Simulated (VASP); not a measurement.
# MnSe (Fm-3m) in VASP: single point with PBEsol+U

Aim: the single point of MnSe with PBEsol+U.

Program: VASP 6.6.1. These are calculated values, not measurements. Logs are shortened: lines on timing, memory, paths and dates and some standing lists are left out, and cuts for length are marked.

### 1 The cell of the first run

Symmetry: Fm-3m, No. 225, cubic system. Conventional cell: a = 5.448 Å, b = 5.448 Å, c = 5.448 Å, α = 90.00°, β = 90.00°, γ = 90.00°. Within 3.6 Å of Mn (site symmetry m-3m) lie 6 Se at 2.72 Å. Within 3.6 Å of Se (site symmetry m-3m) lie 6 Mn at 2.72 Å.

### 2 Single point, PBEsol+U, collinear spin, ferromagnetic start

Contents of INCAR:

```
SYSTEM = MnSe
ALGO     = Normal         ! electronic algorithm
EDIFF    = 1E-7           ! SCF threshold, eV
ENCUT    = 520            ! plane-wave cutoff, eV
GGA      = PS             ! functional
ISIF     = 2              ! what is computed and relaxed
ISMEAR   = 0              ! smearing method
ISPIN    = 2              ! spin polarisation
LASPH    = .True.         ! aspherical terms in the spheres
LCHARG   = .False.        ! write CHGCAR
LDAU     = .True.         ! DFT+U
LDAUJ    = 0.5 0        
LDAUL    = 2 -1           ! shell
LDAUPRINT= 1            
LDAUTYPE = 1            
LDAUU    = 7 0            ! U, eV
LMAXMIX  = 4              ! l up to which the mixer works
LORBIT   = 11             ! projections on sites
LREAL    = .False.        ! projectors in reciprocal space
LWAVE    = .False.        ! write WAVECAR
MAGMOM   = 5 5 0 0        ! initial moments
NBANDS   = 31             ! bands
NELM     = 150            ! most SCF steps
PREC     = Accurate       ! precision mode
SIGMA    = 0.05           ! smearing width, eV
```

Contents of KPOINTS:

```
k-points
0
Gamma
  6 6 6
  0 0 0
```

Contents of POSCAR:

```
MnSe
1.0
    0.0000000000      2.7239995800      2.7239995800
    5.4479991600      2.7239995800      2.7239995800
    5.4479991600      5.4479991600      0.0000000000
Mn Se
2 2
Direct
    0.0000000000      0.0000000000      0.0000000000
    0.0000000000      0.0000000000      0.5000000000
    0.5000000000      0.5000000000      0.0000000000
    0.5000000000      0.5000000000      0.5000000000
```

Potentials or basis: VASP PAW PBE potentials, release 64 (Mn_pv, Se).

The run is started by

```bash
cat potpaw_PBE.64/Mn_pv/POTCAR potpaw_PBE.64/Se/POTCAR > POTCAR
mpirun -np 1 vasp_std > vasp.out
```

OUTCAR:

```text
SYSTEM = MnSe
   EDIFF = 1E-7
   ENCUT = 520
   GGA = PS
   ISIF = 2
   ISMEAR = 0
   ISPIN = 2
   LASPH = .True.
   LORBIT = 11
   LREAL = .False.
   NELM = 150
   PREC = Accurate

 ion  position               nearest neighbor table
   1  0.000  0.000  0.000-   4 2.72   3 2.72   4 2.72   3 2.72   4 2.72   4 2.72
   2  0.000  0.000  0.500-   3 2.72   3 2.72   4 2.72   4 2.72   3 2.72   3 2.72
   3  0.500  0.500  0.000-   2 2.72   1 2.72   2 2.72   1 2.72   2 2.72   2 2.72
   4  0.500  0.500  0.500-   1 2.72   1 2.72   2 2.72   2 2.72   1 2.72   1 2.72

  LATTYP: Found a simple tetragonal cell.
 ALAT       =     3.8523171499
 C/A-ratio  =     1.4142135624

  Lattice vectors:

 A1 = (   0.0000000000,  -2.7239995800,   2.7239995800)
 A2 = (   0.0000000000,  -2.7239995800,  -2.7239995800)
 A3 = (   5.4479991600,   0.0000000000,   0.0000000000)

Analysis of symmetry for initial positions (statically):
=====================================================================
 Subroutine PRICEL returns following result:

  LATTYP: Found a face centered cubic cell.
 ALAT       =     5.4479991600
[... 12 lines left out ...]
 Subroutine GETGRP returns: Found 16 space group operations
 (whereof 16 operations were pure point group operations)
 out of a pool of 16 trial point group operations.

The static configuration has the point symmetry D_4h.

Analysis of symmetry for dynamics (positions and initial velocities):
=====================================================================
 Subroutine PRICEL returns following result:

  LATTYP: Found a face centered cubic cell.
 ALAT       =     5.4479991600
[... 12 lines left out ...]
 Subroutine GETGRP returns: Found 16 space group operations
 (whereof 16 operations were pure point group operations)
 out of a pool of 16 trial point group operations.

The dynamic configuration has the point symmetry D_4h.

Analysis of structural, dynamic, and magnetic symmetry:
=====================================================================
 Subroutine PRICEL returns following result:

  LATTYP: Found a face centered cubic cell.
 ALAT       =     5.4479991600
[... 12 lines left out ...]
 Subroutine GETGRP returns: Found 16 space group operations
 (whereof 16 operations were pure point group operations)
 out of a pool of 16 trial point group operations.

The overall configuration has the point symmetry D_4h.

 Subroutine INISYM returns: Found 16 space group operations
 (whereof 16 operations are pure point group operations),
 and found     2 'primitive' translations

----------------------------------------------------------------------------------------

                                     Primitive cell

  volume of cell :      40.4251

  direct lattice vectors                    reciprocal lattice vectors
    -2.723999580  2.723999580  0.000000000    -0.183553626  0.183553626 -0.183553626
    -2.723999580  0.000000000  2.723999580    -0.183553626 -0.183553626  0.183553626
     0.000000000  2.723999580  2.723999580     0.183553626  0.183553626  0.183553626

  length of vectors
     3.852317150  3.852317150  3.852317150     0.317924206  0.317924206  0.317924206

  position of ions in fractional coordinates (direct lattice)
     0.000000000  0.000000000  0.000000000
     0.500000000  0.500000000  0.500000000

  ion indices of the primitive-cell ions
   primitive index   ion index
                 1           1
                 2           3

----------------------------------------------------------------------------------------

 KPOINTS: k-points

Automatic generation of k-mesh.
 Grid dimensions read from file:
 generate k-points for:    6    6    6

 Generating k-lattice:

  Cartesian coordinates                     Fractional coordinates (reciprocal lattice)
    -0.030592271  0.030592271  0.030592271     0.166666667  0.000000000  0.000000000
     0.030592271 -0.030592271  0.030592271     0.000000000  0.166666667  0.000000000
     0.000000000  0.030592271 -0.030592271     0.000000000  0.000000000  0.166666667

[... 83 lines left out ...]
   U (eV)           for each species LDAUU =   7.0  0.0
   J (eV)           for each species LDAUJ =   0.5  0.0
   GGA     = PS    functional components
   LHFCALC =     F    Hartree Fock is set to
   AEXX    =    0.0000 exact exchange contribution
   IVDW    =     0    specifies the selected vdW correction
   LEPSILON=     F    determine dielectric tensor
   LRPA    =     F    only Hartree local field effects (RPA)
 spin polarized calculation
 Gauss-broadening in eV      SIGMA  =   0.05
  energy-cutoff  :      520.00
  volume of cell :       80.85
 maximum number of plane-waves:      2212
 NGX is ok and might be reduce to    30
   NGX = 15   NGY = 25   NGZ = 29

atom =   1  type =  1  l = 2

 onsite density matrix

spin component  1

  0.9412 -0.0000 -0.0000 -0.0000 -0.0000
 -0.0000  0.9412 -0.0000  0.0000  0.0000
 -0.0000 -0.0000  0.9602 -0.0000  0.0001
 -0.0000  0.0000 -0.0000  0.9412  0.0000
 -0.0000  0.0000  0.0001  0.0000  0.9601

spin component  2

  0.0108  0.0000  0.0000 -0.0000  0.0000
  0.0000  0.0107 -0.0000  0.0000 -0.0000
  0.0000 -0.0000  0.0576  0.0000  0.0001
 -0.0000  0.0000  0.0000  0.0108 -0.0000
  0.0000 -0.0000  0.0001 -0.0000  0.0576

 occupancies and eigenvectors

  o =  0.0107  v =  0.0000  0.0000  0.0000  0.0000  0.0000  0.0000 -1.0000 -0.0000  0.0000 -0.0000      0.0000  0.0000  0.0000  0.0000  0.0000  0.0000  0.0000  0.0000  0.0000  0.0000
  o =  0.0108  v =  0.0000  0.0000  0.0000  0.0000  0.0000  0.0070  0.0000  0.0000  1.0000  0.0000      0.0000  0.0000  0.0000  0.0000  0.0000  0.0000  0.0000  0.0000  0.0000  0.0000
  o =  0.0108  v =  0.0000  0.0000  0.0000  0.0000  0.0000  1.0000  0.0000 -0.0000 -0.0070 -0.0000      0.0000  0.0000  0.0000  0.0000  0.0000  0.0000  0.0000  0.0000  0.0000  0.0000
  o =  0.0575  v =  0.0000  0.0000  0.0000  0.0000  0.0000  0.0000  0.0000  0.5000 -0.0000 -0.8660      0.0000  0.0000  0.0000  0.0000  0.0000  0.0000  0.0000  0.0000  0.0000  0.0000
  o =  0.0577  v =  0.0000  0.0000  0.0000  0.0000  0.0000 -0.0000  0.0000 -0.8660  0.0000 -0.5000      0.0000  0.0000  0.0000  0.0000  0.0000  0.0000  0.0000  0.0000  0.0000  0.0000
  o =  0.9412  v =  0.0000  1.0000  0.0000  0.0000  0.0000  0.0000  0.0000  0.0000  0.0000  0.0000      0.0000  0.0000  0.0000  0.0000  0.0000  0.0000  0.0000  0.0000  0.0000  0.0000
  o =  0.9412  v =  1.0000  0.0000  0.0000  0.0000  0.0000  0.0000  0.0000  0.0000  0.0000  0.0000      0.0000  0.0000  0.0000  0.0000  0.0000  0.0000  0.0000  0.0000  0.0000  0.0000
  o =  0.9412  v =  0.0000 -0.0000 -0.0000  1.0000  0.0000  0.0000  0.0000  0.0000  0.0000  0.0000      0.0000  0.0000  0.0000  0.0000  0.0000  0.0000  0.0000  0.0000  0.0000  0.0000
  o =  0.9600  v =  0.0000  0.0000  0.5000  0.0000 -0.8660  0.0000  0.0000  0.0000  0.0000  0.0000      0.0000  0.0000  0.0000  0.0000  0.0000  0.0000  0.0000  0.0000  0.0000  0.0000
  o =  0.9602  v =  0.0000 -0.0000  0.8660  0.0000  0.5000  0.0000  0.0000  0.0000  0.0000  0.0000      0.0000  0.0000  0.0000  0.0000  0.0000  0.0000  0.0000  0.0000  0.0000  0.0000

atom =   2  type =  1  l = 2

 onsite density matrix

spin component  1

  0.9412 -0.0000 -0.0000  0.0000 -0.0000
 -0.0000  0.9412  0.0000  0.0000  0.0000
 -0.0000  0.0000  0.9602 -0.0000  0.0001
  0.0000  0.0000 -0.0000  0.9412 -0.0000
 -0.0000  0.0000  0.0001 -0.0000  0.9601

spin component  2

  0.0108  0.0000  0.0000  0.0000  0.0000
  0.0000  0.0107 -0.0000 -0.0000 -0.0000
  0.0000 -0.0000  0.0576  0.0000  0.0001
  0.0000 -0.0000  0.0000  0.0108  0.0000
  0.0000 -0.0000  0.0001  0.0000  0.0576

 occupancies and eigenvectors

  o =  0.0107  v =  0.0000  0.0000  0.0000  0.0000  0.0000 -0.0000  1.0000  0.0000  0.0000 -0.0000      0.0000  0.0000  0.0000  0.0000  0.0000  0.0000  0.0000  0.0000  0.0000  0.0000
  o =  0.0108  v =  0.0000  0.0000  0.0000  0.0000  0.0000  1.0000  0.0000 -0.0000 -0.0051 -0.0000      0.0000  0.0000  0.0000  0.0000  0.0000  0.0000  0.0000  0.0000  0.0000  0.0000
  o =  0.0108  v =  0.0000  0.0000  0.0000  0.0000  0.0000 -0.0051  0.0000 -0.0000 -1.0000  0.0000      0.0000  0.0000  0.0000  0.0000  0.0000  0.0000  0.0000  0.0000  0.0000  0.0000
  o =  0.0575  v =  0.0000  0.0000  0.0000  0.0000  0.0000  0.0000 -0.0000  0.5000 -0.0000 -0.8660      0.0000  0.0000  0.0000  0.0000  0.0000  0.0000  0.0000  0.0000  0.0000  0.0000
  o =  0.0577  v =  0.0000  0.0000  0.0000  0.0000  0.0000 -0.0000  0.0000 -0.8660  0.0000 -0.5000      0.0000  0.0000  0.0000  0.0000  0.0000  0.0000  0.0000  0.0000  0.0000  0.0000
  o =  0.9412  v =  0.0000 -1.0000  0.0000 -0.0000 -0.0000  0.0000  0.0000  0.0000  0.0000  0.0000      0.0000  0.0000  0.0000  0.0000  0.0000  0.0000  0.0000  0.0000  0.0000  0.0000
  o =  0.9412  v =  1.0000  0.0000  0.0000  0.0000  0.0000  0.0000  0.0000  0.0000  0.0000  0.0000      0.0000  0.0000  0.0000  0.0000  0.0000  0.0000  0.0000  0.0000  0.0000  0.0000
  o =  0.9412  v =  0.0000 -0.0000 -0.0000  1.0000 -0.0000  0.0000  0.0000  0.0000  0.0000  0.0000      0.0000  0.0000  0.0000  0.0000  0.0000  0.0000  0.0000  0.0000  0.0000  0.0000
  o =  0.9600  v =  0.0000 -0.0000 -0.5000 -0.0000  0.8660  0.0000  0.0000  0.0000  0.0000  0.0000      0.0000  0.0000  0.0000  0.0000  0.0000  0.0000  0.0000  0.0000  0.0000  0.0000
  o =  0.9602  v =  0.0000  0.0000  0.8660  0.0000  0.5000  0.0000  0.0000  0.0000  0.0000  0.0000      0.0000  0.0000  0.0000  0.0000  0.0000  0.0000  0.0000  0.0000  0.0000  0.0000

 number of electron      38.0000020 magnetization      10.0000009

 Free energy of the ion-electron system (eV)
  ---------------------------------------------------
  ext. energy  EPLUGINS =         0.00000000
  ---------------------------------------------------
  free energy    TOTEN  =       -24.59447970 eV

  energy without entropy =      -24.59447970  energy(sigma->0) =      -24.59447970

 E-fermi :   5.3662     XC(G=0): -10.4562

 val. band max:        5.1569640151   @ k =   0.5000   0.0000   0.0000
 cond. band min:       5.6437591192   @ k =   0.5000   0.5000   0.0000
 fundamental gap:      0.4867951040
 Fermi energy:         5.3661609699

 spin component 1

 k-point     1 :       0.0000    0.0000    0.0000
  band No.  band energies     occupation
      1     -45.5117      1.00000
      2     -45.5092      1.00000
      3     -45.5092      1.00000
      4     -45.5078      1.00000
      5     -45.5075      1.00000
      6     -45.5075      1.00000
[... 1625 lines left out ...]
     30      13.6929      0.00000
     31      14.6439      0.00000

 [... further k-points ...]
[... 5 lines left out ...]
  --------------------------------------------------------------------------------------
  -------------------------------------------------------------------------------------
  Total        1.1029986      1.1479606      1.1479606      0.0000000      0.0000000     -0.0000000
  in kB       21.8576985     22.7486932     22.7486932      0.0000000      0.0000000     -0.0000000
  external PRESSURE =      22.4516950 kB  Pullay stress =       0.0000000 kB

 VOLUME and BASIS-vectors are now :
 -----------------------------------------------------------------------------
  energy-cutoff  :      520.00
  volume of cell :       80.85
      direct lattice vectors                 reciprocal lattice vectors
     0.000000000  2.723999580  2.723999580    -0.183553626  0.183553626  0.183553626
     5.447999160  2.723999580  2.723999580     0.183553626 -0.183553626  0.183553626
     5.447999160  5.447999160  0.000000000     0.000000000  0.183553626 -0.183553626

 POSITION                                       TOTAL-FORCE (eV/Angst)
 -----------------------------------------------------------------------------------
      0.00000      0.00000      0.00000         0.000000      0.000000     -0.000000
      2.72400      2.72400      0.00000         0.000000     -0.000000      0.000000
      2.72400      2.72400      2.72400         0.000000     -0.000000      0.000000
      5.44800      5.44800      2.72400        -0.000000     -0.000000      0.000000
 -----------------------------------------------------------------------------------
    total drift:                               -0.000000      0.000000      0.000000

  FREE ENERGIE OF THE ION-ELECTRON SYSTEM (eV)
  ---------------------------------------------------
  free  energy   TOTEN  =       -24.5944796962 eV

  energy  without entropy=      -24.5944796962  energy(sigma->0) =      -24.59447970

 total charge

# of ion       s       p       d       tot
------------------------------------------
    1        0.228   6.168   4.875  11.271
    2        0.228   6.168   4.875  11.271
    3        1.441   2.467   0.021   3.929
    4        1.441   2.467   0.021   3.929
--------------------------------------------------
tot          3.338  17.270   9.791  30.399

 magnetization (x)

# of ion       s       p       d       tot
------------------------------------------
    1        0.049   0.039   4.585   4.674
    2        0.049   0.039   4.585   4.674
    3        0.014   0.014   0.010   0.039
    4        0.014   0.014   0.010   0.039
--------------------------------------------------
tot          0.127   0.107   9.191   9.425
```

It took 7.3 min on 1 thread of AMD EPYC 7R43 (Zen 3), shared host; peak memory 0.39 GiB.

Results:

```
Free energy                                           : -24.5945 eV
Pressure                                              : 2.2 GPa
Band gap on the k mesh                                : 0.49 eV
Net moment                                            : 10.00 μB per cell
Site moments                                          : Mn +4.67; Se +0.04 μB
Valence electrons inside the program's atomic spheres : Mn 11.27; Se 3.93
```

Stress tensor (GPa, compression positive):
```
2.19 0.00 0.00
0.00 2.27 0.00
0.00 0.00 2.27
```

Eigenvalues of the final occupation matrices:
```
    site  spin  trace               eigenvalues
site 1 d     1   4.74  0.94 0.94 0.94 0.96 0.96
site 1 d     2   0.15  0.01 0.01 0.01 0.06 0.06
site 2 d     1   4.74  0.94 0.94 0.94 0.96 0.96
site 2 d     2   0.15  0.01 0.01 0.01 0.06 0.06
```

Caveat: the PAW data sets were made with another functional, which shifts forces and pressure a little; only a ferromagnetic start was run, and an antiferromagnetic order may lie lower in energy.
